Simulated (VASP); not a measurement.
# LuTl3 in VASP: a series of runs

The runs below take LuTl3 through single point, with PBEsol.

All numbers are computed with VASP 6.6.1; they aren't measurements. Logs are shortened: lines on timing, memory, paths and dates and some standing lists are left out, and cuts for length are marked.

## 1. The cell of the first run

Symmetry: Pm-3m, No. 221, cubic system. The conventional cell has a = 4.684 Å, b = 4.684 Å, c = 4.684 Å, α = 90.00°, β = 90.00°, γ = 90.00°. Within 4.4 Å of Lu (site symmetry m-3m) lie 12 Tl at 3.31 Å. Tl (site symmetry 4/mmm) has 4 Lu at 3.31 Å and 8 Tl at 3.31 Å within 4.4 Å.

## 2. Single point, PBEsol (25.69 Å³/atom)

INCAR reads:

```
  PREC = Accurate
  ENCUT = 520
  EDIFF = 1E-7
  ISMEAR = -1
  SIGMA = 0.08
  LREAL = F
  LASPH = T
  NELM = 60
  ALGO = Normal
  ISIF = 2
  LWAVE = F
  LCHARG = F
  GGA = PS
  NBANDS = 40
```

KPOINTS reads:

```
Automatic mesh
0
Gamma
  7 7 7
```

POSCAR reads:

```
LuTl3
1.0
    4.6838154676      0.0000000000      0.0000000000
    0.0000000000      4.6838154676      0.0000000000
    0.0000000000      0.0000000000      4.6838154676
Lu Tl
1 3
Direct
    0.0000000000      0.0000000000      0.0000000000
    0.0000000000      0.5000000000      0.5000000000
    0.5000000000      0.0000000000      0.5000000000
    0.5000000000      0.5000000000      0.0000000000
```

Potentials or basis: VASP PAW PBE potentials, release 64 (Lu, Tl_d).

Launch:

```sh
cat potpaw_PBE.64/Lu/POTCAR potpaw_PBE.64/Tl_d/POTCAR > POTCAR
mpirun -np 1 vasp_std > vasp.out
```

OUTCAR:

```text
PREC = Accurate
   ENCUT = 520
   EDIFF = 1E-7
   ISMEAR = -1
   LREAL = F
   LASPH = T
   NELM = 60
   ISIF = 2
   GGA = PS

 ion  position               nearest neighbor table
   1  0.000  0.000  0.000-   2 3.31   3 3.31   4 3.31   2 3.31   3 3.31   2 3.31   4 3.31   2 3.31
                             3 3.31   4 3.31   3 3.31   4 3.31
   2  0.000  0.500  0.500-   1 3.31   3 3.31   4 3.31   1 3.31   4 3.31   1 3.31   3 3.31   1 3.31
                             3 3.31   4 3.31   4 3.31   3 3.31
   3  0.500  0.000  0.500-   1 3.31   2 3.31   4 3.31   1 3.31   4 3.31   2 3.31   4 3.31   4 3.31
                             1 3.31   2 3.31   1 3.31   2 3.31
   4  0.500  0.500  0.000-   1 3.31   2 3.31   3 3.31   2 3.31   3 3.31   1 3.31   3 3.31   3 3.31
                             1 3.31   2 3.31   2 3.31   1 3.31

  LATTYP: Found a simple cubic cell.
 ALAT       =     4.6838154676

  Lattice vectors:

 A1 = (   4.6838154676,   0.0000000000,   0.0000000000)
 A2 = (   0.0000000000,   4.6838154676,   0.0000000000)
 A3 = (   0.0000000000,   0.0000000000,   4.6838154676)

Analysis of symmetry for initial positions (statically):
=====================================================================
 Subroutine PRICEL returns:
 Original cell was already a primitive cell.

 Routine SETGRP: Setting up the symmetry group for a
 simple cubic supercell.

 Subroutine GETGRP returns: Found 48 space group operations
 (whereof 48 operations were pure point group operations)
 out of a pool of 48 trial point group operations.

The static configuration has the point symmetry O_h .

Analysis of symmetry for dynamics (positions and initial velocities):
=====================================================================
 Subroutine PRICEL returns:
 Original cell was already a primitive cell.

 Routine SETGRP: Setting up the symmetry group for a
 simple cubic supercell.

 Subroutine GETGRP returns: Found 48 space group operations
 (whereof 48 operations were pure point group operations)
 out of a pool of 48 trial point group operations.

The dynamic configuration has the point symmetry O_h .

 Subroutine INISYM returns: Found 48 space group operations
 (whereof 48 operations are pure point group operations),
 and found     1 'primitive' translations

----------------------------------------------------------------------------------------

                                     Primitive cell

  volume of cell :     102.7541

  direct lattice vectors                    reciprocal lattice vectors
     4.683815468  0.000000000  0.000000000     0.213501152  0.000000000  0.000000000
     0.000000000  4.683815468  0.000000000     0.000000000  0.213501152  0.000000000
     0.000000000  0.000000000  4.683815468     0.000000000  0.000000000  0.213501152

  length of vectors
     4.683815468  4.683815468  4.683815468     0.213501152  0.213501152  0.213501152

  position of ions in fractional coordinates (direct lattice)
     0.000000000  0.000000000  0.000000000
     0.000000000  0.500000000  0.500000000
     0.500000000  0.000000000  0.500000000
     0.500000000  0.500000000  0.000000000

  ion indices of the primitive-cell ions
   primitive index   ion index
                 1           1
                 2           2
                 3           3
                 4           4

----------------------------------------------------------------------------------------

 KPOINTS: Automatic mesh

Automatic generation of k-mesh.
 Grid dimensions read from file:
 generate k-points for:    7    7    7

 Generating k-lattice:

  Cartesian coordinates                     Fractional coordinates (reciprocal lattice)
     0.030500165  0.000000000  0.000000000     0.142857143  0.000000000  0.000000000
     0.000000000  0.030500165  0.000000000     0.000000000  0.142857143  0.000000000
     0.000000000  0.000000000  0.030500165     0.000000000  0.000000000  0.142857143

  Length of vectors
     0.030500165  0.030500165  0.030500165

  Shift w.r.t. Gamma in fractional coordinates (k-lattice)
     0.000000000  0.000000000  0.000000000

 Subroutine IBZKPT returns following result:
 ===========================================

 Found     20 irreducible k-points:

 Following reciprocal coordinates:
            Coordinates               Weight
  0.000000  0.000000  0.000000      1.000000
  0.142857  0.000000  0.000000      6.000000
  0.285714  0.000000  0.000000      6.000000
  0.428571  0.000000  0.000000      6.000000
  0.142857  0.142857  0.000000     12.000000
  0.285714  0.142857  0.000000     24.000000
[... 12 lines left out ...]
  0.428571  0.428571  0.285714     24.000000
  0.428571  0.428571  0.428571      8.000000
   k-points           NKPTS =     20   k-points in BZ     NKDIM =     20   number of bands    NBANDS=     40
   number of dos      NEDOS =    301   number of ions     NIONS =      4
   total plane-waves  NPLWV =  46656
   dimension x,y,z NGX =    36 NGY =   36 NGZ =   36
   dimension x,y,z NGXF=    72 NGYF=   72 NGZF=   72
   ions per type =               1   3
   NGX,Y,Z   is equivalent  to a cutoff of  12.78, 12.78, 12.78 a.u.
   NGXF,Y,Z  is equivalent  to a cutoff of  25.56, 25.56, 25.56 a.u.
 SYSTEM =  unknown system
   PREC   = accura    normal or accurate (medium, high low for compatibility)
   ISTART =      0    job   : 0-new  1-cont  2-samecut
   ICHARG =      2    charge: 1-file 2-atom 10-const
   ISPIN  =      1    spin polarized calculation?
   LNONCOLLINEAR =      F non collinear calculations
   LSORBIT =      F    spin-orbit coupling
   LASPH  =      T    aspherical Exc in radial PAW
   ENCUT  =  520.0 eV  38.22 Ry    6.18 a.u.   8.71  8.71  8.71*2*pi/ulx,y,z
   NELM   =     60;   NELMIN=  2; NELMDL= -5     # of ELM steps
   EDIFF  = 0.1E-06   stopping-criterion for ELM
   LREAL  =      F    real-space projection
   EDIFFG = 0.1E-05   stopping-criterion for IOM
   NSW    =      0    number of steps for IOM
   IBRION =     -1    ionic relax: 0-MD 1-quasi-New 2-CG
   NFREE  =      0    steps in history (QN), initial steepest desc. (CG)
   ISIF   =      2    stress and relaxation
   ISYM   =      2    0-nonsym 1-usesym 2-fastsym
   POTIM  = 0.5000    time-step for ionic-motion
   TEBEG  =    0.0;   TEEND  =   0.0 temperature during run
   PSTRESS=    0.0 pullay stress
   NELECT =      64.0000    total number of electrons
   NUPDOWN=      -1.0000    fix difference up-down
   EMIN   =  10.00;   EMAX   =-10.00  energy-range for DOS
   EFERMI =   0.00;   METHOD = LEGACY
   ISMEAR =    -1;   SIGMA  =   0.08  broadening in eV -4-tet -1-fermi 0-gaus
   EFERMI_NEDOS =   21; number of points for ismear=-14 and -15
   IALGO  =     38    algorithm
   IMIX   =      4    mixing-type and parameters
     AMIX     =   0.40;   BMIX     =  1.00
     AMIX_MAG =   1.60;   BMIX_MAG =  1.00
  volume/ion in A,a.u.               =      25.69       173.35
  Fermi-wavevector in a.u.,A,eV,Ry     =   1.398090  2.642006 26.594694  1.954655
  Thomas-Fermi vector in A             =   2.521282
   LORBIT       =      0    0 simple, 1 ext, 2 COOP (PROOUT), +10 PAW based schemes
   GGA     = PS    functional components
   LHFCALC =     F    Hartree Fock is set to
   AEXX    =    0.0000 exact exchange contribution
   IVDW    =     0    specifies the selected vdW correction
   LEPSILON=     F    determine dielectric tensor
   LRPA    =     F    only Hartree local field effects (RPA)
 non-spin polarized calculation
  energy-cutoff  :      520.00
  volume of cell :      102.75
 maximum number of plane-waves:      2781
 NGX is ok and might be reduce to    36
   NGX = 17   NGY = 17   NGZ = 17

 number of electron      63.9999972 magnetization

 Free energy of the ion-electron system (eV)
  ---------------------------------------------------
  ext. energy  EPLUGINS =         0.00000000
  ---------------------------------------------------
  free energy    TOTEN  =       -13.63187802 eV

  energy without entropy =      -13.59059805  energy(sigma->0) =      -13.61123804

 E-fermi :   6.4839     XC(G=0): -11.0535

 val. band max:        6.4726244240   @ k =   0.4286   0.4286   0.0000
 cond. band min:       6.5062701001   @ k =   0.1429   0.1429   0.1429
 fundamental gap:      0.0336456760
 Fermi energy:         6.4839122896

 k-point     1 :       0.0000    0.0000    0.0000
  band No.  band energies     occupation
      1     -50.4918      2.00000
      2     -21.1341      2.00000
      3     -21.1341      2.00000
      4     -21.1341      2.00000
      5      -5.5778      2.00000
      6      -5.5270      2.00000
[... 32 lines left out ...]
     39      10.5942      0.00000
     40      10.5942      0.00000

 k-point     2 :       0.1429    0.0000    0.0000
  band No.  band energies     occupation
      1     -50.4918      2.00000
      2     -21.1365      2.00000
      3     -21.1342      2.00000
      4     -21.1342      2.00000
      5      -5.5385      2.00000
      6      -5.5151      2.00000
[... 32 lines left out ...]
     39      11.1478      0.00000
     40      11.1478      0.00000

 k-point     3 :       0.2857    0.0000    0.0000
  band No.  band energies     occupation
      1     -50.4918      2.00000
      2     -21.1420      2.00000
      3     -21.1344      2.00000
      4     -21.1344      2.00000
      5      -5.4863      2.00000
      6      -5.4354      2.00000
[... 32 lines left out ...]
     39      11.2492      0.00000
     40      11.2495      0.00000

 k-point     4 :       0.4286    0.0000    0.0000
  band No.  band energies     occupation
      1     -50.4917      2.00000
      2     -21.1464      2.00000
      3     -21.1345      2.00000
      4     -21.1345      2.00000
      5      -5.4604      2.00000
      6      -5.3265      2.00000
[... 32 lines left out ...]
     39      10.7198      0.00000
     40      10.7198      0.00000
[... 600 lines left out ...]
     39      11.1565      0.00000
     40      12.3502      0.00000

 k-point    19 :       0.4286    0.4286    0.2857
  band No.  band energies     occupation
      1     -50.4916      2.00000
      2     -21.1430      2.00000
      3     -21.1427      2.00000
      4     -21.1394      2.00000
      5      -5.3787      2.00000
      6      -5.3290      2.00000
[... 32 lines left out ...]
     39      10.6169      0.00000
     40      12.9463      0.00000

 k-point    20 :       0.4286    0.4286    0.4286
  band No.  band energies     occupation
      1     -50.4916      2.00000
      2     -21.1423      2.00000
      3     -21.1419      2.00000
      4     -21.1419      2.00000
      5      -5.4046      2.00000
      6      -5.3898      2.00000
[... 32 lines left out ...]
     39      10.5365      0.00000
     40      14.7124      0.00000

------------------------ aborting loop because EDIFF is reached ----------------------------------------

  FORCE on cell =-STRESS in cart. coord.  units (eV):
  Direction    XX          YY          ZZ          XY          YZ          ZX
  --------------------------------------------------------------------------------------
  -------------------------------------------------------------------------------------
  Total       -0.8756350     -0.8756350     -0.8756350      0.0000000      0.0000000      0.0000000
  in kB      -13.6531969    -13.6531969    -13.6531969      0.0000000      0.0000000      0.0000000
  external PRESSURE =     -13.6531969 kB  Pullay stress =       0.0000000 kB

 VOLUME and BASIS-vectors are now :
 -----------------------------------------------------------------------------
  energy-cutoff  :      520.00
  volume of cell :      102.75
      direct lattice vectors                 reciprocal lattice vectors
     4.683815468  0.000000000  0.000000000     0.213501152  0.000000000  0.000000000
     0.000000000  4.683815468  0.000000000     0.000000000  0.213501152  0.000000000
     0.000000000  0.000000000  4.683815468     0.000000000  0.000000000  0.213501152

 POSITION                                       TOTAL-FORCE (eV/Angst)
 -----------------------------------------------------------------------------------
      0.00000      0.00000      0.00000         0.000000      0.000000      0.000000
      0.00000      2.34191      2.34191         0.000000      0.000000      0.000000
      2.34191      0.00000      2.34191         0.000000      0.000000      0.000000
      2.34191      2.34191      0.00000         0.000000      0.000000      0.000000
 -----------------------------------------------------------------------------------
    total drift:                                0.000000      0.000000      0.000000

  FREE ENERGIE OF THE ION-ELECTRON SYSTEM (eV)
  ---------------------------------------------------
  free  energy   TOTEN  =       -13.6318780176 eV

  energy  without entropy=      -13.5905980544  energy(sigma->0) =      -13.61123804
```

Wall time 41 s (1 thread of Intel Xeon 6975P-C (Granite Rapids), shared host); peak memory 0.25 GiB.

Results:

```
Free energy            : -13.6319 eV
Pressure               : -1.4 GPa
Band gap on the k mesh : zero (bands 32 and 33 overlap by 2.49 eV)
```

Levels at points of the mesh, in eV from the Fermi level:
| k point | band 30 | band 31 | band 32 | band 33 | band 34 | band 35 |
| --- | --- | --- | --- | --- | --- | --- |
| (0.00, 0.00, 0.00) | -1.54 | -1.54 | -1.54 | 2.29 | 2.44 | 2.44 |

Caveat: the PAW data sets were made with another functional, which shifts forces and pressure a little; spin-orbit coupling is left out, which moves the levels of the heavy elements.

[end of part 1 of 2]
